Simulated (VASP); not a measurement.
# LaReN3 (Pm-3m) in VASP: single point with r2SCAN

Aim: the single point of LaReN3 with r2SCAN.

All numbers are computed with VASP 6.6.1; they aren't measurements. Logs are shortened: lines on timing, memory, paths and dates and some standing lists are left out, and cuts for length are marked.

## 1. The crystal as given

It takes space group Pm-3m (No. 221, cubic). Conventional cell: a = 3.955 Å, b = 3.955 Å, c = 3.955 Å, α = 90.00°, β = 90.00°, γ = 90.00°. Around La (site symmetry m-3m) lie 12 N at 2.80 Å. Re (site symmetry m-3m) has 6 N at 1.98 Å as nearest neighbours. N (site symmetry 4/mmm) is surrounded by 2 Re at 1.98 Å.

The cell comes from a database or a generator and needn't be the stable form of this composition.

## 2. Single point, r2SCAN

The input, POSCAR:

```
LaReN3
1.0
    3.9548927900      0.0000000000      0.0000000000
    0.0000000000      3.9548927900      0.0000000000
    0.0000000000      0.0000000000      3.9548927900
La Re N
1 1 3
Direct
    0.0000000000      0.0000000000      0.0000000000
    0.5000000000      0.5000000000      0.5000000000
    0.0000000000      0.5000000000      0.5000000000
    0.5000000000      0.0000000000      0.5000000000
    0.5000000000      0.5000000000      0.0000000000
```

The input, INCAR.step1:

```
SYSTEM = LaReN3
PREC = Accurate
ENCUT = 520
ISMEAR = -1
SIGMA = 0.1
LREAL = .FALSE.
LASPH = .TRUE.
NELM = 100
NBANDS = 24
GGA = PE
ALGO = Normal
EDIFF = 1E-4
LWAVE = .TRUE.
LCHARG = .FALSE.
```

The input, INCAR.step2:

```
SYSTEM = LaReN3
PREC = Accurate
ENCUT = 520
EDIFF = 1E-6
ISMEAR = -1
SIGMA = 0.1
LREAL = .FALSE.
LASPH = .TRUE.
NELM = 100
ALGO = Normal
ISIF = 2
LWAVE = .FALSE.
LCHARG = .FALSE.
METAGGA = R2SCAN
LMIXTAU = .TRUE.
NBANDS = 24
ISTART = 1
```

The input, KPOINTS:

```
regular mesh
0
G
  9 9 9
  0 0 0
```

Potentials or basis: VASP PAW PBE potentials, release 64 (La, Re, N).

Launch:

```sh
cat potpaw_PBE.64/La/POTCAR potpaw_PBE.64/Re/POTCAR potpaw_PBE.64/N/POTCAR > POTCAR
cp INCAR.step1 INCAR
mpirun -np 1 vasp_std > vasp.out
cp INCAR.step2 INCAR
mpirun -np 1 vasp_std > vasp.out
```

OUTCAR:

```text
SYSTEM = LaReN3
   PREC = Accurate
   ENCUT = 520
   EDIFF = 1E-6
   ISMEAR = -1
   LREAL = .FALSE.
   LASPH = .TRUE.
   NELM = 100
   ISIF = 2
   METAGGA = R2SCAN
   ISTART = 1

 ion  position               nearest neighbor table
   1  0.000  0.000  0.000-   2 3.43   2 3.43   2 3.43   2 3.43   2 3.43   2 3.43   2 3.43   2 3.43

   2  0.500  0.500  0.500-   3 1.98   4 1.98   5 1.98   5 1.98   4 1.98   3 1.98   1 3.43   1 3.43
                             1 3.43   1 3.43   1 3.43   1 3.43   1 3.43   1 3.43
   3  0.000  0.500  0.500-   2 1.98   2 1.98
   4  0.500  0.000  0.500-   2 1.98   2 1.98
   5  0.500  0.500  0.000-   2 1.98   2 1.98

  LATTYP: Found a simple cubic cell.
 ALAT       =     3.9548927900

  Lattice vectors:

 A1 = (   3.9548927900,   0.0000000000,   0.0000000000)
 A2 = (   0.0000000000,   3.9548927900,   0.0000000000)
 A3 = (   0.0000000000,   0.0000000000,   3.9548927900)

Analysis of symmetry for initial positions (statically):
=====================================================================
 Subroutine PRICEL returns:
 Original cell was already a primitive cell.

 Routine SETGRP: Setting up the symmetry group for a
 simple cubic supercell.

 Subroutine GETGRP returns: Found 48 space group operations
 (whereof 48 operations were pure point group operations)
 out of a pool of 48 trial point group operations.

The static configuration has the point symmetry O_h .

Analysis of symmetry for dynamics (positions and initial velocities):
=====================================================================
 Subroutine PRICEL returns:
 Original cell was already a primitive cell.

 Routine SETGRP: Setting up the symmetry group for a
 simple cubic supercell.

 Subroutine GETGRP returns: Found 48 space group operations
 (whereof 48 operations were pure point group operations)
 out of a pool of 48 trial point group operations.

The dynamic configuration has the point symmetry O_h .

 Subroutine INISYM returns: Found 48 space group operations
 (whereof 48 operations are pure point group operations),
 and found     1 'primitive' translations

----------------------------------------------------------------------------------------

                                     Primitive cell

  volume of cell :      61.8592

  direct lattice vectors                    reciprocal lattice vectors
     3.954892790  0.000000000  0.000000000     0.252851355  0.000000000  0.000000000
     0.000000000  3.954892790  0.000000000     0.000000000  0.252851355  0.000000000
     0.000000000  0.000000000  3.954892790     0.000000000  0.000000000  0.252851355

  length of vectors
     3.954892790  3.954892790  3.954892790     0.252851355  0.252851355  0.252851355

  position of ions in fractional coordinates (direct lattice)
     0.000000000  0.000000000  0.000000000
     0.500000000  0.500000000  0.500000000
     0.000000000  0.500000000  0.500000000
     0.500000000  0.000000000  0.500000000
     0.500000000  0.500000000  0.000000000

  ion indices of the primitive-cell ions
   primitive index   ion index
                 1           1
                 2           2
                 3           3
                 4           4
                 5           5

----------------------------------------------------------------------------------------

 KPOINTS: regular mesh

Automatic generation of k-mesh.
 Grid dimensions read from file:
 generate k-points for:    9    9    9

 Generating k-lattice:

  Cartesian coordinates                     Fractional coordinates (reciprocal lattice)
     0.028094595  0.000000000  0.000000000     0.111111111  0.000000000  0.000000000
     0.000000000  0.028094595  0.000000000     0.000000000  0.111111111  0.000000000
     0.000000000  0.000000000  0.028094595     0.000000000  0.000000000  0.111111111

  Length of vectors
     0.028094595  0.028094595  0.028094595

  Shift w.r.t. Gamma in fractional coordinates (k-lattice)
     0.000000000  0.000000000  0.000000000

 Subroutine IBZKPT returns following result:
 ===========================================

 Found     35 irreducible k-points:

 Following reciprocal coordinates:
            Coordinates               Weight
  0.000000  0.000000  0.000000      1.000000
  0.111111  0.000000  0.000000      6.000000
  0.222222  0.000000  0.000000      6.000000
  0.333333  0.000000  0.000000      6.000000
  0.444444  0.000000  0.000000      6.000000
  0.111111  0.111111  0.000000     12.000000
[... 16 lines left out ...]
  0.333333  0.333333  0.111111     24.000000
  0.444444  0.333333  0.111111     48.000000
 [... further k-points ...]
   k-points           NKPTS =     35   k-points in BZ     NKDIM =     35   number of bands    NBANDS=     24
   number of dos      NEDOS =    301   number of ions     NIONS =      5
   total plane-waves  NPLWV =  27000
   dimension x,y,z NGX =    30 NGY =   30 NGZ =   30
   dimension x,y,z NGXF=    60 NGYF=   60 NGZF=   60
   ions per type =               1   1   3
   NGX,Y,Z   is equivalent  to a cutoff of  12.61, 12.61, 12.61 a.u.
   NGXF,Y,Z  is equivalent  to a cutoff of  25.22, 25.22, 25.22 a.u.
 SYSTEM =  LaReN3
   PREC   = accura    normal or accurate (medium, high low for compatibility)
   ISTART =      1    job   : 0-new  1-cont  2-samecut
   ICHARG =      0    charge: 1-file 2-atom 10-const
   ISPIN  =      1    spin polarized calculation?
   LNONCOLLINEAR =      F non collinear calculations
   LSORBIT =      F    spin-orbit coupling
   LASPH  =      T    aspherical Exc in radial PAW
   ENCUT  =  520.0 eV  38.22 Ry    6.18 a.u.   7.35  7.35  7.35*2*pi/ulx,y,z
   NELM   =    100;   NELMIN=  2; NELMDL=  0     # of ELM steps
   EDIFF  = 0.1E-05   stopping-criterion for ELM
   LREAL  =      F    real-space projection
   EDIFFG = 0.1E-04   stopping-criterion for IOM
   NSW    =      0    number of steps for IOM
   IBRION =     -1    ionic relax: 0-MD 1-quasi-New 2-CG
   NFREE  =      0    steps in history (QN), initial steepest desc. (CG)
   ISIF   =      2    stress and relaxation
   ISYM   =      2    0-nonsym 1-usesym 2-fastsym
   POTIM  = 0.5000    time-step for ionic-motion
   TEBEG  =    0.0;   TEEND  =   0.0 temperature during run
   PSTRESS=    0.0 pullay stress
   NELECT =      33.0000    total number of electrons
   NUPDOWN=      -1.0000    fix difference up-down
   EMIN   =  10.00;   EMAX   =-10.00  energy-range for DOS
   EFERMI =   0.00;   METHOD = LEGACY
   ISMEAR =    -1;   SIGMA  =   0.10  broadening in eV -4-tet -1-fermi 0-gaus
   EFERMI_NEDOS =   21; number of points for ismear=-14 and -15
   IALGO  =     38    algorithm
   IMIX   =      4    mixing-type and parameters
     AMIX     =   0.40;   BMIX     =  1.00
     AMIX_MAG =   1.60;   BMIX_MAG =  1.00
  volume/ion in A,a.u.               =      12.37        83.49
  Fermi-wavevector in a.u.,A,eV,Ry     =   1.327735  2.509055 23.985444  1.762880
  Thomas-Fermi vector in A             =   2.457025
   LORBIT       =      0    0 simple, 1 ext, 2 COOP (PROOUT), +10 PAW based schemes
   METAGGA = R2SCAN    functional components
   LHFCALC =     F    Hartree Fock is set to
   AEXX    =    0.0000 exact exchange contribution
   IVDW    =     0    specifies the selected vdW correction
   LEPSILON=     F    determine dielectric tensor
   LRPA    =     F    only Hartree local field effects (RPA)
 non-spin polarized calculation
  energy-cutoff  :      520.00
  volume of cell :       61.86
 maximum number of plane-waves:      1743
 NGX is ok and might be reduce to    30
   NGX = 15   NGY = 15   NGZ = 15

 number of electron      32.9999993 magnetization

 Free energy of the ion-electron system (eV)
  ---------------------------------------------------
  ext. energy  EPLUGINS =         0.00000000
  ---------------------------------------------------
  free energy    TOTEN  =      -114.13480099 eV

  energy without entropy =     -114.07584701  energy(sigma->0) =     -114.10532400

 E-fermi :   9.1216     XC(G=0): -12.8165

 val. band max:        9.0907034106   @ k =   0.2222   0.1111   0.0000
 cond. band min:       9.1430964181   @ k =   0.2222   0.2222   0.0000
 fundamental gap:      0.0523930075
 Fermi energy:         9.1216029004

 k-point     1 :       0.0000    0.0000    0.0000
  band No.  band energies     occupation
      1     -24.3943      2.00000
      2      -8.1700      2.00000
      3      -7.5976      2.00000
      4      -7.5976      2.00000
      5      -7.5976      2.00000
      6      -6.6994      2.00000
[... 16 lines left out ...]
     23      12.4669      0.00000
     24      12.4669      0.00000

 k-point     2 :       0.1111    0.0000    0.0000
  band No.  band energies     occupation
      1     -24.3880      2.00000
      2      -8.5130      2.00000
      3      -7.5882      2.00000
      4      -7.5882      2.00000
      5      -7.3525      2.00000
      6      -6.6888      2.00000
[... 16 lines left out ...]
     23      12.4551      0.00000
     24      12.4560      0.00000

 k-point     3 :       0.2222    0.0000    0.0000
  band No.  band energies     occupation
      1     -24.3719      2.00000
      2      -9.0234      2.00000
      3      -7.5643      2.00000
      4      -7.5643      2.00000
      5      -6.9100      2.00000
      6      -6.6625      2.00000
[... 16 lines left out ...]
     23      12.4108      0.00000
     24      12.4108      0.00000
[... 514 lines left out ...]
 k-point    23 :       0.3333    0.3333    0.1111
  band No.  band energies     occupation
      1     -24.3141      2.00000
      2      -8.9185      2.00000
      3      -8.4251      2.00000
      4      -7.5845      2.00000
      5      -6.5590      2.00000
      6      -5.4365      2.00000
[... 16 lines left out ...]
     23      12.3363      0.00000
     24      12.3544      0.00000

 k-point    24 :       0.4444    0.3333    0.1111
  band No.  band energies     occupation
      1     -24.3040      2.00000
      2      -8.9203      2.00000
      3      -8.3962      2.00000
      4      -7.5352      2.00000
      5      -6.7600      2.00000
      6      -5.2288      2.00000
[... 16 lines left out ...]
     23      12.3282      0.00000
     24      12.3357      0.00000

 [... further k-points ...]
[... 5 lines left out ...]
  --------------------------------------------------------------------------------------
  -------------------------------------------------------------------------------------
  Total       -0.0904568     -0.0904568     -0.0904568     -0.0000000      0.0000000     -0.0000000
  in kB       -2.3428680     -2.3428680     -2.3428680     -0.0000000      0.0000000     -0.0000000
  external PRESSURE =      -2.3428680 kB  Pullay stress =       0.0000000 kB

 VOLUME and BASIS-vectors are now :
 -----------------------------------------------------------------------------
  energy-cutoff  :      520.00
  volume of cell :       61.86
      direct lattice vectors                 reciprocal lattice vectors
     3.954892790  0.000000000  0.000000000     0.252851355  0.000000000  0.000000000
     0.000000000  3.954892790  0.000000000     0.000000000  0.252851355  0.000000000
     0.000000000  0.000000000  3.954892790     0.000000000  0.000000000  0.252851355

 POSITION                                       TOTAL-FORCE (eV/Angst)
 -----------------------------------------------------------------------------------
      0.00000      0.00000      0.00000         0.000000      0.000000      0.000000
      1.97745      1.97745      1.97745         0.000000      0.000000      0.000000
      0.00000      1.97745      1.97745         0.000000      0.000000      0.000000
      1.97745      0.00000      1.97745         0.000000      0.000000      0.000000
      1.97745      1.97745      0.00000         0.000000      0.000000      0.000000
 -----------------------------------------------------------------------------------
    total drift:                               -0.000000     -0.000000     -0.000000

  FREE ENERGIE OF THE ION-ELECTRON SYSTEM (eV)
  ---------------------------------------------------
  free  energy   TOTEN  =      -114.1348009876 eV

  energy  without entropy=     -114.0758470150  energy(sigma->0) =     -114.10532400
```

It took 3.2 min on 1 thread of Intel Xeon Platinum 8259CL at 2.50GHz (Skylake/Cascade Lake), shared host; peak memory 0.22 GiB.

Results:

- Free energy: -114.1348 eV
- Pressure: -0.2 GPa
- Band gap on the k mesh: none (metal or under the smearing width)

Caveat: the PAW data sets were made with another functional, which shifts forces and pressure a little. The run has no spin-orbit coupling, so splittings on La, Re are missing.
